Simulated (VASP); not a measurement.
# HCl (Imm2) in VASP: a series of runs

The runs below take HCl through single point, relaxation of cell and atoms, with PBE+D3(BJ).

All numbers are computed with VASP 6.6.1; they aren't measurements. Logs are shortened: lines on timing, memory, paths and dates and some standing lists are left out, and cuts for length are marked.

## (1) The structure

It takes space group Imm2 (No. 44, orthorhombic). The conventional cell has a = 4.251 Å, b = 5.748 Å, c = 4.344 Å, α = 90.00°, β = 90.00°, γ = 90.00°. H (site symmetry mm2) has 1 Cl at 1.28 Å as nearest neighbours. Around Cl (site symmetry mm2) lie 1 H at 1.28 Å.

The cell comes from a database or a generator and needn't be the stable form of this composition.

## (2) Single point, PBE+D3(BJ)

Input file INCAR:

```
SYSTEM = HCl
ALGO = Normal
EDIFF = 1E-6
ENCUT = 520
GGA = PE
ISIF = 2
ISMEAR = 0
IVDW = 12
LASPH = .True.
LCHARG = .False.
LREAL = .False.
LWAVE = .False.
NBANDS = 11
NELM = 100
PREC = Accurate
SIGMA = 0.1
```

Input file KPOINTS:

```
k-points
0
Gamma
  6 6 6
  0 0 0
```

Input file POSCAR:

```
HCl
1.0
   -2.1253690000      2.8741810000      2.1719040000
    2.1253690000     -2.8741810000      2.1719040000
    2.1253690000      2.8741810000     -2.1719040000
H Cl
1 1
Direct
    0.6865240000      0.6865240000      0.0000000000
    0.9814760000      0.9814760000      0.0000000000
```

Potentials or basis: VASP PAW PBE potentials, release 64 (H, Cl).

On the command line:

```console
> cat potpaw_PBE.64/H/POTCAR potpaw_PBE.64/Cl/POTCAR > POTCAR
> mpirun -np 1 vasp_std > vasp.out
```

OUTCAR:

```text
SYSTEM = HCl
   EDIFF = 1E-6
   ENCUT = 520
   GGA = PE
   ISIF = 2
   ISMEAR = 0
   IVDW = 12
   LASPH = .True.
   LREAL = .False.
   NELM = 100
   PREC = Accurate
 IVDW          = 12

 ion  position               nearest neighbor table
   1  0.687  0.687  0.000-   2 1.28
   2  0.981  0.981  0.000-   1 1.28

  LATTYP: Found a body centered orthorhombic cell.
 ALAT       =     4.2507380000
 B/A-ratio  =     1.0218950215
 C/A-ratio  =     1.3523209382

  Lattice vectors:

 A1 = (  -2.1253690000,  -2.8741810000,   2.1719040000)
 A2 = (   2.1253690000,  -2.8741810000,  -2.1719040000)
 A3 = (   2.1253690000,   2.8741810000,   2.1719040000)

Analysis of symmetry for initial positions (statically):
=====================================================================
 Subroutine PRICEL returns:
 Original cell was already a primitive cell.

 Routine SETGRP: Setting up the symmetry group for a
 body centered orthorhombic supercell.

 Subroutine GETGRP returns: Found  4 space group operations
 (whereof  4 operations were pure point group operations)
 out of a pool of  8 trial point group operations.

The static configuration has the point symmetry C_2v.

Analysis of symmetry for dynamics (positions and initial velocities):
=====================================================================
 Subroutine PRICEL returns:
 Original cell was already a primitive cell.

 Routine SETGRP: Setting up the symmetry group for a
 body centered orthorhombic supercell.

 Subroutine GETGRP returns: Found  4 space group operations
 (whereof  4 operations were pure point group operations)
 out of a pool of  8 trial point group operations.

The dynamic configuration has the point symmetry C_2v.

 Subroutine INISYM returns: Found  4 space group operations
 (whereof  4 operations are pure point group operations),
 and found     1 'primitive' translations

----------------------------------------------------------------------------------------

                                     Primitive cell

  volume of cell :      53.0700

  direct lattice vectors                    reciprocal lattice vectors
    -2.125369000  2.874181000  2.171904000     0.000000000  0.173962600  0.230212753
     2.125369000 -2.874181000  2.171904000     0.235253267  0.000000000  0.230212753
     2.125369000  2.874181000 -2.171904000     0.235253267  0.173962600  0.000000000

  length of vectors
     4.182735563  4.182735563  4.182735563     0.288549646  0.329153477  0.292586886

  position of ions in fractional coordinates (direct lattice)
     0.686524000  0.686524000  0.000000000
     0.981476000  0.981476000  0.000000000

  ion indices of the primitive-cell ions
   primitive index   ion index
                 1           1
                 2           2

----------------------------------------------------------------------------------------

 KPOINTS: k-points

Automatic generation of k-mesh.
 Grid dimensions read from file:
 generate k-points for:    6    6    6

 Generating k-lattice:

  Cartesian coordinates                     Fractional coordinates (reciprocal lattice)
     0.000000000  0.028993767  0.038368792     0.166666667 -0.000000000  0.000000000
     0.039208878  0.000000000  0.038368792     0.000000000  0.166666667  0.000000000
     0.039208878  0.028993767  0.000000000     0.000000000 -0.000000000  0.166666667

  Length of vectors
     0.048091608  0.054858913  0.048764481

  Shift w.r.t. Gamma in fractional coordinates (k-lattice)
     0.000000000  0.000000000  0.000000000

 Subroutine IBZKPT returns following result:
 ===========================================

 Found     46 irreducible k-points:

 Following reciprocal coordinates:
            Coordinates               Weight
  0.000000  0.000000  0.000000      1.000000
  0.166667  0.000000  0.000000      4.000000
  0.333333  0.000000 -0.000000      4.000000
  0.500000  0.000000  0.000000      2.000000
  0.000000  0.166667  0.000000      4.000000
  0.166667  0.166667 -0.000000      8.000000
[... 16 lines left out ...]
 -0.166667  0.166667  0.166667      2.000000
  0.166667  0.333333  0.166667      4.000000
 [... further k-points ...]
   k-points           NKPTS =     46   k-points in BZ     NKDIM =     46   number of bands    NBANDS=     11
   number of dos      NEDOS =    301   number of ions     NIONS =      2
   total plane-waves  NPLWV =  32768
   dimension x,y,z NGX =    32 NGY =   32 NGZ =   32
   dimension x,y,z NGXF=    64 NGYF=   64 NGZF=   64
   ions per type =               1   1
   NGX,Y,Z   is equivalent  to a cutoff of  12.72, 12.72, 12.72 a.u.
   NGXF,Y,Z  is equivalent  to a cutoff of  25.44, 25.44, 25.44 a.u.
 SYSTEM =  HCl
   PREC   = accura    normal or accurate (medium, high low for compatibility)
   ISTART =      0    job   : 0-new  1-cont  2-samecut
   ICHARG =      2    charge: 1-file 2-atom 10-const
   ISPIN  =      1    spin polarized calculation?
   LNONCOLLINEAR =      F non collinear calculations
   LSORBIT =      F    spin-orbit coupling
   LASPH  =      T    aspherical Exc in radial PAW
   ENCUT  =  520.0 eV  38.22 Ry    6.18 a.u.   7.78  7.78  7.78*2*pi/ulx,y,z
   NELM   =    100;   NELMIN=  2; NELMDL= -5     # of ELM steps
   EDIFF  = 0.1E-05   stopping-criterion for ELM
   LREAL  =      F    real-space projection
   EDIFFG = 0.1E-04   stopping-criterion for IOM
   NSW    =      0    number of steps for IOM
   IBRION =     -1    ionic relax: 0-MD 1-quasi-New 2-CG
   NFREE  =      0    steps in history (QN), initial steepest desc. (CG)
   ISIF   =      2    stress and relaxation
   ISYM   =      2    0-nonsym 1-usesym 2-fastsym
   POTIM  = 0.5000    time-step for ionic-motion
   TEBEG  =    0.0;   TEEND  =   0.0 temperature during run
   PSTRESS=    0.0 pullay stress
   NELECT =       8.0000    total number of electrons
   NUPDOWN=      -1.0000    fix difference up-down
   EMIN   =  10.00;   EMAX   =-10.00  energy-range for DOS
   EFERMI =   0.00;   METHOD = LEGACY
   ISMEAR =     0;   SIGMA  =   0.10  broadening in eV -4-tet -1-fermi 0-gaus
   EFERMI_NEDOS =   21; number of points for ismear=-14 and -15
   IALGO  =     38    algorithm
   IMIX   =      4    mixing-type and parameters
     AMIX     =   0.40;   BMIX     =  1.00
     AMIX_MAG =   1.60;   BMIX_MAG =  1.00
  volume/ion in A,a.u.               =      26.53       179.07
  Fermi-wavevector in a.u.,A,eV,Ry     =   0.871275  1.646471 10.328451  0.759120
  Thomas-Fermi vector in A             =   1.990359
   LORBIT       =      0    0 simple, 1 ext, 2 COOP (PROOUT), +10 PAW based schemes
   GGA     = PE    functional components
   LHFCALC =     F    Hartree Fock is set to
   AEXX    =    0.0000 exact exchange contribution
   IVDW    =    12    specifies the selected vdW correction
   LEPSILON=     F    determine dielectric tensor
   LRPA    =     F    only Hartree local field effects (RPA)
 non-spin polarized calculation
 Gauss-broadening in eV      SIGMA  =   0.10
  energy-cutoff  :      520.00
  volume of cell :       53.07
 maximum number of plane-waves:      1442
   NGX = 15   NGY = 15   NGZ = 15

 number of electron       8.0000000 magnetization

 Free energy of the ion-electron system (eV)
  ---------------------------------------------------
  ext. energy  EPLUGINS =         0.00000000
  ---------------------------------------------------
  free energy    TOTEN  =        -6.15094031 eV

  energy without entropy =       -6.15094031  energy(sigma->0) =       -6.15094031

 E-fermi :  -3.4321     XC(G=0):  -6.0545

 val. band max:       -3.8889276221   @ k =   0.0000   0.0000   0.0000
 cond. band min:       1.2920337328   @ k =   0.0000   0.0000   0.0000
 fundamental gap:      5.1809613549
 Fermi energy:        -3.4320905550

 k-point     1 :       0.0000    0.0000    0.0000
  band No.  band energies     occupation
      1     -17.6156      2.00000
      2      -7.6618      2.00000
      3      -3.8982      2.00000
      4      -3.8889      2.00000
      5       1.2920      0.00000
      6       4.9206      0.00000
      7       8.0245      0.00000
      8       8.9105      0.00000
      9       9.7306      0.00000
     10      10.7737      0.00000
     11      11.6933      0.00000

 k-point     2 :       0.1667    0.0000    0.0000
  band No.  band energies     occupation
      1     -17.5787      2.00000
      2      -7.8444      2.00000
      3      -4.0222      2.00000
      4      -3.9249      2.00000
      5       1.9446      0.00000
      6       4.9915      0.00000
      7       7.6582      0.00000
      8       8.7582      0.00000
      9       9.7120      0.00000
     10       9.9562      0.00000
     11      12.7564      0.00000

 k-point     3 :       0.3333    0.0000   -0.0000
  band No.  band energies     occupation
      1     -17.5027      2.00000
      2      -8.1921      2.00000
      3      -4.2224      2.00000
      4      -3.9949      2.00000
      5       3.5212      0.00000
      6       4.9333      0.00000
      7       7.3247      0.00000
      8       8.0052      0.00000
      9       9.0345      0.00000
     10      11.0177      0.00000
     11      11.8255      0.00000

 k-point     4 :       0.5000    0.0000    0.0000
  band No.  band energies     occupation
      1     -17.4637      2.00000
      2      -8.3586      2.00000
      3      -4.3066      2.00000
      4      -4.0290      2.00000
      5       4.6353      0.00000
      6       5.0435      0.00000
      7       6.6802      0.00000
      8       7.6998      0.00000
      9       8.7405      0.00000
     10      11.5791      0.00000
     11      12.4063      0.00000

 k-point     5 :       0.0000    0.1667    0.0000
  band No.  band energies     occupation
      1     -17.5713      2.00000
      2      -7.8340      2.00000
      3      -4.0707      2.00000
      4      -3.9900      2.00000
      5       2.0366      0.00000
      6       5.1473      0.00000
      7       7.3391      0.00000
      8       8.5600      0.00000
      9       9.0384      0.00000
     10      10.7695      0.00000
     11      13.4808      0.00000
[... 211 lines left out ...]
 k-point    21 :       0.1667    0.1667    0.1667
  band No.  band energies     occupation
      1     -17.4688      2.00000
      2      -8.1642      2.00000
      3      -4.5131      2.00000
      4      -4.1343      2.00000
      5       3.8892      0.00000
      6       5.4395      0.00000
      7       6.4932      0.00000
      8       7.3820      0.00000
      9       9.8622      0.00000
     10      11.6165      0.00000
     11      12.5992      0.00000

 k-point    22 :       0.3333    0.1667    0.1667
  band No.  band energies     occupation
      1     -17.4413      2.00000
      2      -8.3048      2.00000
      3      -4.4066      2.00000
      4      -4.3037      2.00000
      5       5.0895      0.00000
      6       5.7099      0.00000
      7       5.9523      0.00000
      8       7.1139      0.00000
      9       9.3256      0.00000
     10      11.0496      0.00000
     11      11.8198      0.00000

 k-point    23 :      -0.1667    0.1667    0.1667
  band No.  band energies     occupation
      1     -17.5495      2.00000
      2      -7.7014      2.00000
      3      -4.4160      2.00000
      4      -4.1011      2.00000
      5       1.9659      0.00000
      6       5.2510      0.00000
      7       7.4959      0.00000
      8       8.6497      0.00000
      9       8.7911      0.00000
     10      11.2573      0.00000
     11      13.0350      0.00000

 k-point    24 :       0.1667    0.3333    0.1667
  band No.  band energies     occupation
      1     -17.4340      2.00000
      2      -8.2895      2.00000
      3      -4.5125      2.00000
      4      -4.2902      2.00000
      5       5.1361      0.00000
      6       5.1657      0.00000
      7       6.3333      0.00000
      8       7.2072      0.00000
      9       9.3931      0.00000
     10      11.4547      0.00000
     11      12.5784      0.00000

 [... further k-points ...]

------------------------ aborting loop because EDIFF is reached ----------------------------------------

 Edisp (eV)   -0.11295

 E8    (eV) :    -0.0326

  FORCE on cell =-STRESS in cart. coord.  units (eV):
  Direction    XX          YY          ZZ          XY          YZ          ZX
  --------------------------------------------------------------------------------------
  -------------------------------------------------------------------------------------
  Total      -0.13272    -0.22141     0.16589     0.00000     0.00000     0.00000
  in kB      -4.00682    -6.68438     5.00806     0.00000     0.00000     0.00000
  external pressure =       -1.89 kB  Pullay stress =        0.00 kB

 VOLUME and BASIS-vectors are now :
 -----------------------------------------------------------------------------
  energy-cutoff  :      520.00
  volume of cell :       53.07
      direct lattice vectors                 reciprocal lattice vectors
    -2.125369000  2.874181000  2.171904000     0.000000000  0.173962600  0.230212753
     2.125369000 -2.874181000  2.171904000     0.235253267  0.000000000  0.230212753
     2.125369000  2.874181000 -2.171904000     0.235253267  0.173962600  0.000000000

 POSITION                                       TOTAL-FORCE (eV/Angst)
 -----------------------------------------------------------------------------------
      0.00000      0.00000      2.98213        -0.000000     -0.000000     -0.151191
      0.00000      0.00000      4.26334         0.000000      0.000000      0.151191
 -----------------------------------------------------------------------------------
    total drift:                               -0.000002     -0.000002      0.000371

  FREE ENERGIE OF THE ION-ELECTRON SYSTEM (eV)
  ---------------------------------------------------
  free  energy   TOTEN  =        -6.2638925062 eV

  energy  without entropy=       -6.2638925062  energy(sigma->0) =       -6.26389251
```

Wall time 8.4 s (1 thread of Intel Xeon 6975P-C (Granite Rapids), shared host); peak memory 0.19 GiB.

Results:

* Free energy: -6.2639 eV
* Pressure: -0.2 GPa
* Largest force: 0.151 eV/Å
* Band gap on the k mesh: 5.18 eV, direct
* Dispersion energy per atom: -0.056 eV

Forces in eV/Å, atoms in the order of the input:
```
H    0.000  0.000 -0.151
Cl   0.000  0.000  0.151
```

## (3) Single point, PBE+D3(BJ)

This run uses another cell than the first one, of 20.47 Å³/atom, 0.771 times its volume.

Input file INCAR:

```
PREC = Accurate
ENCUT = 520
EDIFF = 1E-6
ISMEAR = 0
SIGMA = 0.02
LREAL = False
LASPH = True
NELM = 100
ALGO = Normal
ISIF = 2
LWAVE = False
LCHARG = False
GGA = PE
IVDW = 12
NBANDS = 11
```

Input file KPOINTS:

```
regular mesh
0
Gamma
  8 8 8
```

Input file POSCAR:

```
HCl
1.0
   -1.9689191299      1.9752536904      2.6316135515
    1.9689191299     -1.9752536904      2.6316135515
    1.9689191299      1.9752536904     -2.6316135515
H Cl
1 1
Direct
    0.7110066216      0.7110066216      0.0000000000
    0.9569933784      0.9569933784      0.0000000000
```

Potentials or basis: VASP PAW PBE potentials, release 64 (H, Cl).

On the command line:

```console
> cat potpaw_PBE.64/H/POTCAR potpaw_PBE.64/Cl/POTCAR > POTCAR
> mpirun -np 1 vasp_std > vasp.out
```

OUTCAR:

```text
PREC = Accurate
   ENCUT = 520
   EDIFF = 1E-6
   ISMEAR = 0
   LREAL = False
   LASPH = True
   NELM = 100
   ISIF = 2
   GGA = PE
   IVDW = 12
 IVDW          = 12

 ion  position               nearest neighbor table
   1  0.711  0.711  0.000-   2 1.29
   2  0.957  0.957  0.000-   1 1.29

  LATTYP: Found a body centered orthorhombic cell.
 ALAT       =     3.9378382598
 B/A-ratio  =     1.0032172782
 C/A-ratio  =     1.3365777759

  Lattice vectors:

[... 525 lines left out ...]
------------------------ aborting loop because EDIFF is reached ----------------------------------------

 Edisp (eV)   -0.16154

 E8    (eV) :    -0.0494

  FORCE on cell =-STRESS in cart. coord.  units (eV):
  Direction    XX          YY          ZZ          XY          YZ          ZX
  --------------------------------------------------------------------------------------
  -------------------------------------------------------------------------------------
  Total      -0.02244    -0.02956    -0.15724     0.00000     0.00000     0.00000
  in kB      -0.87809    -1.15669    -6.15386     0.00000     0.00000     0.00000
  external pressure =       -2.73 kB  Pullay stress =        0.00 kB

 VOLUME and BASIS-vectors are now :
 -----------------------------------------------------------------------------
  energy-cutoff  :      520.00
  volume of cell :       40.94
      direct lattice vectors                 reciprocal lattice vectors
    -1.968919130  1.975253690  2.631613552     0.000000000  0.253132042  0.189997502
     1.968919130 -1.975253690  2.631613552     0.253946438  0.000000000  0.189997502
     1.968919130  1.975253690 -2.631613552     0.253946438  0.253132042  0.000000000

 POSITION                                       TOTAL-FORCE (eV/Angst)
 -----------------------------------------------------------------------------------
      0.00000      0.00000      3.74219        -0.000000     -0.000000      0.122344
      0.00000      0.00000      5.03687         0.000000      0.000000     -0.122344
 -----------------------------------------------------------------------------------
    total drift:                               -0.000002     -0.000002      0.000239

  FREE ENERGIE OF THE ION-ELECTRON SYSTEM (eV)
  ---------------------------------------------------
  free  energy   TOTEN  =        -6.3312446628 eV

  energy  without entropy=       -6.3312446628  energy(sigma->0) =       -6.33124466
```

stdout:

```text
POSCAR found type information on POSCAR H Cl
 POSCAR found :  2 types and       2 ions
 scaLAPACK will be used
 LDA part: xc-table for (Slater+PW92), standard interpolation
 POSCAR, INCAR and KPOINTS ok, starting setup
 FFT: planning ... GRIDC
 FFT: planning ... GRID_SOFT
 FFT: planning ... GRID
 WAVECAR not read
 entering main loop
```

Run time: 26 s. Hardware: 1 thread of Intel Xeon Platinum 8488C (Sapphire Rapids), shared host; peak memory 0.19 GiB.

Results:

* Free energy: -6.3312 eV
* Pressure: -0.3 GPa
* Largest force: 0.122 eV/Å
* Band gap on the k mesh: 5.25 eV, direct
* Dispersion energy per atom: -0.081 eV

Forces in eV/Å, atoms in the order of the input:
```
H    0.000  0.000  0.122
Cl   0.000  0.000 -0.122
```

Stress tensor (GPa, compression positive):
```
-0.09  0.00  0.00
 0.00 -0.12  0.00
 0.00  0.00 -0.62
```

A k mesh can miss the band edges. A hybrid or GW would open this gap; PBE tends to underestimate it.

[end of part 1 of 2]
